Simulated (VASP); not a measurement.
# RbYbF3 (Pm-3m) in VASP: single point with BLYP

Aim: the single point of RbYbF3 with BLYP.

All numbers are computed with VASP 6.6.1; they aren't measurements. Logs are shortened: lines on timing, memory, paths and dates and some standing lists are left out, and cuts for length are marked.

## (1) The cell of the first run

It takes space group Pm-3m (No. 221, cubic). The conventional cell has a = 4.449 Å, b = 4.449 Å, c = 4.449 Å, α = 90.00°, β = 90.00°, γ = 90.00°. Within 4.1 Å of Rb (site symmetry m-3m) lie 12 F at 3.15 Å and 8 Yb at 3.85 Å. Yb (site symmetry m-3m) has 6 F at 2.22 Å within 2.9 Å. F (site symmetry 4/mmm) has 2 Yb at 2.22 Å within 2.9 Å.

## (2) Single point, BLYP

Contents of INCAR:

```
PREC = Accurate ; ENCUT = 600
EDIFF = 1E-6 ; ISMEAR = 1
SIGMA = 0.1 ; LREAL = F
LASPH = T ; NELM = 200
ALGO = Normal ; ISIF = 2
LWAVE = F ; LCHARG = F
GGA = B5 ; ALDAX = 1.0
AGGAX = 1.0 ; AGGAC = 1.0
ALDAC = 0.0 ; NBANDS = 35
GGA_COMPAT = F ; LMAXMIX = 6
```

Contents of KPOINTS:

```
Automatic mesh
0
Gamma
  5 5 5
```

Contents of POSCAR:

```
RbYbF3
1.0
    4.4486880000      0.0000000000      0.0000000000
    0.0000000000      4.4486880000      0.0000000000
    0.0000000000      0.0000000000      4.4486880000
Rb Yb F
1 1 3
Direct
    0.0000000000      0.0000000000      0.0000000000
    0.5000000000      0.5000000000      0.5000000000
    0.0000000000      0.5000000000      0.5000000000
    0.5000000000      0.0000000000      0.5000000000
    0.5000000000      0.5000000000      0.0000000000
```

Potentials or basis: VASP PAW PBE potentials, release 64 (Rb_sv, Yb, F).

The run is started by

```console
> cat potpaw_PBE.64/Rb_sv/POTCAR potpaw_PBE.64/Yb/POTCAR potpaw_PBE.64/F/POTCAR > POTCAR
> mpirun -np 1 vasp_std > vasp.out
```

OUTCAR:

```text
PREC = Accurate
   ENCUT = 600
   EDIFF = 1E-6
   ISMEAR = 1
   LREAL = F
   LASPH = T
   NELM = 200
   ISIF = 2
   GGA = B5

 ion  position               nearest neighbor table
   1  0.000  0.000  0.000-   3 3.15   4 3.15   5 3.15   3 3.15   4 3.15   3 3.15   5 3.15   3 3.15
                             4 3.15   5 3.15   4 3.15   5 3.15   2 3.85   2 3.85   2 3.85   2 3.85
   2  0.500  0.500  0.500-   3 2.22   4 2.22   5 2.22   5 2.22   4 2.22   3 2.22   1 3.85   1 3.85
                             1 3.85   1 3.85   1 3.85   1 3.85   1 3.85   1 3.85
   3  0.000  0.500  0.500-   2 2.22   2 2.22   1 3.15   1 3.15   1 3.15   1 3.15
   4  0.500  0.000  0.500-   2 2.22   2 2.22   1 3.15   1 3.15   1 3.15   1 3.15
   5  0.500  0.500  0.000-   2 2.22   2 2.22   1 3.15   1 3.15   1 3.15   1 3.15

  LATTYP: Found a simple cubic cell.
 ALAT       =     4.4486880000

  Lattice vectors:

 A1 = (   4.4486880000,   0.0000000000,   0.0000000000)
 A2 = (   0.0000000000,   4.4486880000,   0.0000000000)
 A3 = (   0.0000000000,   0.0000000000,   4.4486880000)

Analysis of symmetry for initial positions (statically):
=====================================================================
 Subroutine PRICEL returns:
 Original cell was already a primitive cell.

 Routine SETGRP: Setting up the symmetry group for a
 simple cubic supercell.

 Subroutine GETGRP returns: Found 48 space group operations
 (whereof 48 operations were pure point group operations)
 out of a pool of 48 trial point group operations.

The static configuration has the point symmetry O_h .

Analysis of symmetry for dynamics (positions and initial velocities):
=====================================================================
 Subroutine PRICEL returns:
 Original cell was already a primitive cell.

 Routine SETGRP: Setting up the symmetry group for a
 simple cubic supercell.

 Subroutine GETGRP returns: Found 48 space group operations
 (whereof 48 operations were pure point group operations)
 out of a pool of 48 trial point group operations.

The dynamic configuration has the point symmetry O_h .

 Subroutine INISYM returns: Found 48 space group operations
 (whereof 48 operations are pure point group operations),
 and found     1 'primitive' translations

----------------------------------------------------------------------------------------

                                     Primitive cell

  volume of cell :      88.0432

  direct lattice vectors                    reciprocal lattice vectors
     4.448688000  0.000000000  0.000000000     0.224785375  0.000000000  0.000000000
     0.000000000  4.448688000  0.000000000     0.000000000  0.224785375  0.000000000
     0.000000000  0.000000000  4.448688000     0.000000000  0.000000000  0.224785375

  length of vectors
     4.448688000  4.448688000  4.448688000     0.224785375  0.224785375  0.224785375

  position of ions in fractional coordinates (direct lattice)
     0.000000000  0.000000000  0.000000000
     0.500000000  0.500000000  0.500000000
     0.000000000  0.500000000  0.500000000
     0.500000000  0.000000000  0.500000000
     0.500000000  0.500000000  0.000000000

  ion indices of the primitive-cell ions
   primitive index   ion index
                 1           1
                 2           2
                 3           3
                 4           4
                 5           5

----------------------------------------------------------------------------------------

 KPOINTS: Automatic mesh

Automatic generation of k-mesh.
 Grid dimensions read from file:
 generate k-points for:    5    5    5

 Generating k-lattice:

  Cartesian coordinates                     Fractional coordinates (reciprocal lattice)
     0.044957075  0.000000000  0.000000000     0.200000000  0.000000000  0.000000000
     0.000000000  0.044957075  0.000000000     0.000000000  0.200000000  0.000000000
     0.000000000  0.000000000  0.044957075     0.000000000  0.000000000  0.200000000

  Length of vectors
     0.044957075  0.044957075  0.044957075

  Shift w.r.t. Gamma in fractional coordinates (k-lattice)
     0.000000000  0.000000000  0.000000000

 Subroutine IBZKPT returns following result:
 ===========================================

 Found     10 irreducible k-points:

 Following reciprocal coordinates:
            Coordinates               Weight
  0.000000  0.000000  0.000000      1.000000
  0.200000  0.000000  0.000000      6.000000
  0.400000  0.000000  0.000000      6.000000
  0.200000  0.200000  0.000000     12.000000
  0.400000  0.200000  0.000000     24.000000
  0.400000  0.400000  0.000000     12.000000
  0.200000  0.200000  0.200000      8.000000
  0.400000  0.200000  0.200000     24.000000
  0.400000  0.400000  0.200000     24.000000
  0.400000  0.400000  0.400000      8.000000
   k-points           NKPTS =     10   k-points in BZ     NKDIM =     10   number of bands    NBANDS=     35
   number of dos      NEDOS =    301   number of ions     NIONS =      5
   total plane-waves  NPLWV =  46656
   dimension x,y,z NGX =    36 NGY =   36 NGZ =   36
   dimension x,y,z NGXF=    72 NGYF=   72 NGZF=   72
   ions per type =               1   1   3
   NGX,Y,Z   is equivalent  to a cutoff of  13.45, 13.45, 13.45 a.u.
   NGXF,Y,Z  is equivalent  to a cutoff of  26.91, 26.91, 26.91 a.u.
 SYSTEM =  unknown system
   PREC   = accura    normal or accurate (medium, high low for compatibility)
   ISTART =      0    job   : 0-new  1-cont  2-samecut
   ICHARG =      2    charge: 1-file 2-atom 10-const
   ISPIN  =      1    spin polarized calculation?
   LNONCOLLINEAR =      F non collinear calculations
   LSORBIT =      F    spin-orbit coupling
   LASPH  =      T    aspherical Exc in radial PAW
   ENCUT  =  600.0 eV  44.10 Ry    6.64 a.u.   8.89  8.89  8.89*2*pi/ulx,y,z
   NELM   =    200;   NELMIN=  2; NELMDL= -5     # of ELM steps
   EDIFF  = 0.1E-05   stopping-criterion for ELM
   LREAL  =      F    real-space projection
   EDIFFG = 0.1E-04   stopping-criterion for IOM
   NSW    =      0    number of steps for IOM
   IBRION =     -1    ionic relax: 0-MD 1-quasi-New 2-CG
   NFREE  =      0    steps in history (QN), initial steepest desc. (CG)
   ISIF   =      2    stress and relaxation
   ISYM   =      2    0-nonsym 1-usesym 2-fastsym
   POTIM  = 0.5000    time-step for ionic-motion
   TEBEG  =    0.0;   TEEND  =   0.0 temperature during run
   PSTRESS=    0.0 pullay stress
   NELECT =      54.0000    total number of electrons
   NUPDOWN=      -1.0000    fix difference up-down
   EMIN   =  10.00;   EMAX   =-10.00  energy-range for DOS
   EFERMI =   0.00;   METHOD = LEGACY
   ISMEAR =     1;   SIGMA  =   0.10  broadening in eV -4-tet -1-fermi 0-gaus
   EFERMI_NEDOS =   21; number of points for ismear=-14 and -15
   IALGO  =     38    algorithm
   IMIX   =      4    mixing-type and parameters
     AMIX     =   0.40;   BMIX     =  1.00
     AMIX_MAG =   1.60;   BMIX_MAG =  1.00
  volume/ion in A,a.u.               =      17.61       118.83
  Fermi-wavevector in a.u.,A,eV,Ry     =   1.390937  2.628490 26.323271  1.934706
  Thomas-Fermi vector in A             =   2.514824
   LORBIT       =      0    0 simple, 1 ext, 2 COOP (PROOUT), +10 PAW based schemes
   GGA     = B5    functional components
   LHFCALC =     F    Hartree Fock is set to
   AEXX    =    0.0000 exact exchange contribution
   IVDW    =     0    specifies the selected vdW correction
   LEPSILON=     F    determine dielectric tensor
   LRPA    =     F    only Hartree local field effects (RPA)
 non-spin polarized calculation
 Methfessel and Paxton  Order N= 1 SIGMA  =   0.10
  energy-cutoff  :      600.00
  volume of cell :       88.04
 maximum number of plane-waves:      2952
 NGX is ok and might be reduce to    36
   NGX = 17   NGY = 17   NGZ = 17

 number of electron      53.9999973 magnetization

 Free energy of the ion-electron system (eV)
  ---------------------------------------------------
  ext. energy  EPLUGINS =         0.00000000
  ---------------------------------------------------
  free energy    TOTEN  =       -25.33314383 eV

  energy without entropy =      -25.37798453  energy(sigma->0) =      -25.34809073

 E-fermi :   4.6536     XC(G=0):  -9.0657

 val. band max:        4.6418262309   @ k =   0.2000   0.0000   0.0000
 cond. band min:       4.6551056028   @ k =   0.0000   0.0000   0.0000
 fundamental gap:      0.0132793720
 Fermi energy:         4.6535651310

 k-point     1 :       0.0000    0.0000    0.0000
  band No.  band energies     occupation
      1     -47.0210      2.00000
      2     -25.1613      2.00000
      3     -21.8353      2.00000
      4     -21.7280      2.00000
      5     -21.7280      2.00000
      6     -19.9281      2.00000
[... 27 lines left out ...]
     34      10.9447      0.00000
     35      10.9636      0.00000

 k-point     2 :       0.2000    0.0000    0.0000
  band No.  band energies     occupation
      1     -47.0204      2.00000
      2     -25.1560      2.00000
      3     -22.1134      2.00000
      4     -21.8040      2.00000
      5     -21.7271      2.00000
      6     -19.9257      2.00000
[... 27 lines left out ...]
     34      10.3401      0.00000
     35      10.3415      0.00000

 k-point     3 :       0.4000    0.0000    0.0000
  band No.  band energies     occupation
      1     -47.0194      2.00000
      2     -25.1476      2.00000
      3     -22.4915      2.00000
      4     -21.8208      2.00000
      5     -21.7255      2.00000
      6     -19.9217      2.00000
[... 27 lines left out ...]
     34       9.4765      0.00000
     35       9.4777      0.00000
[... 191 lines left out ...]
 k-point     9 :       0.4000    0.4000    0.2000
  band No.  band energies     occupation
      1     -47.0172      2.00000
      2     -25.1298      2.00000
      3     -22.5026      2.00000
      4     -22.4977      2.00000
      5     -22.1144      2.00000
      6     -19.4265      2.00000
[... 27 lines left out ...]
     34       9.5152      0.00000
     35      10.6852      0.00000

 k-point    10 :       0.4000    0.4000    0.4000
  band No.  band energies     occupation
      1     -47.0162      2.00000
      2     -25.1244      2.00000
      3     -22.5035      2.00000
      4     -22.4941      2.00000
      5     -22.4941      2.00000
      6     -18.7995      2.00000
[... 27 lines left out ...]
     34      10.4669      0.00000
     35      10.5135      0.00000

------------------------ aborting loop because EDIFF is reached ----------------------------------------

  FORCE on cell =-STRESS in cart. coord.  units (eV):
  Direction    XX          YY          ZZ          XY          YZ          ZX
  --------------------------------------------------------------------------------------
  -------------------------------------------------------------------------------------
  Total        4.4554407      4.4554407      4.4554407      0.0000000     -0.0000000      0.0000000
  in kB       81.0784441     81.0784441     81.0784441      0.0000000     -0.0000000      0.0000000
  external PRESSURE =      81.0784441 kB  Pullay stress =       0.0000000 kB

 VOLUME and BASIS-vectors are now :
 -----------------------------------------------------------------------------
  energy-cutoff  :      600.00
  volume of cell :       88.04
      direct lattice vectors                 reciprocal lattice vectors
     4.448688000  0.000000000  0.000000000     0.224785375  0.000000000  0.000000000
     0.000000000  4.448688000  0.000000000     0.000000000  0.224785375  0.000000000
     0.000000000  0.000000000  4.448688000     0.000000000  0.000000000  0.224785375

 POSITION                                       TOTAL-FORCE (eV/Angst)
 -----------------------------------------------------------------------------------
      0.00000      0.00000      0.00000         0.000000      0.000000      0.000000
      2.22434      2.22434      2.22434         0.000000      0.000000      0.000000
      0.00000      2.22434      2.22434         0.000000      0.000000      0.000000
      2.22434      0.00000      2.22434         0.000000      0.000000      0.000000
      2.22434      2.22434      0.00000         0.000000      0.000000      0.000000
 -----------------------------------------------------------------------------------
    total drift:                                0.000000      0.000000      0.000000

  FREE ENERGIE OF THE ION-ELECTRON SYSTEM (eV)
  ---------------------------------------------------
  free  energy   TOTEN  =       -25.3331438300 eV

  energy  without entropy=      -25.3779845347  energy(sigma->0) =      -25.34809073
```

Wall time 3.6 min (1 thread of Intel Xeon 8481C, shared host); peak memory 0.23 GiB.

What came out:

```
Free energy            : -25.3331 eV
Pressure               : 8.1 GPa
Band gap on the k mesh : zero (bands 27 and 28 overlap by 0.01 eV)
```

Levels at points of the mesh, in eV from the Fermi level:
```tsv
k point	band 25	band 26	band 27	band 28	band 29	band 30
(0.00, 0.00, 0.00)	-0.08	0.00	0.00	0.00	1.91	1.91
```

Caveat: the cell stands under pressure; the PAW data sets were made with another functional, which shifts forces and pressure a little; spin-orbit coupling is left out, which moves the levels of the heavy elements. With open d or f shells a metallic result of BLYP can be an artefact of self-interaction; +U or a hybrid may open a gap.
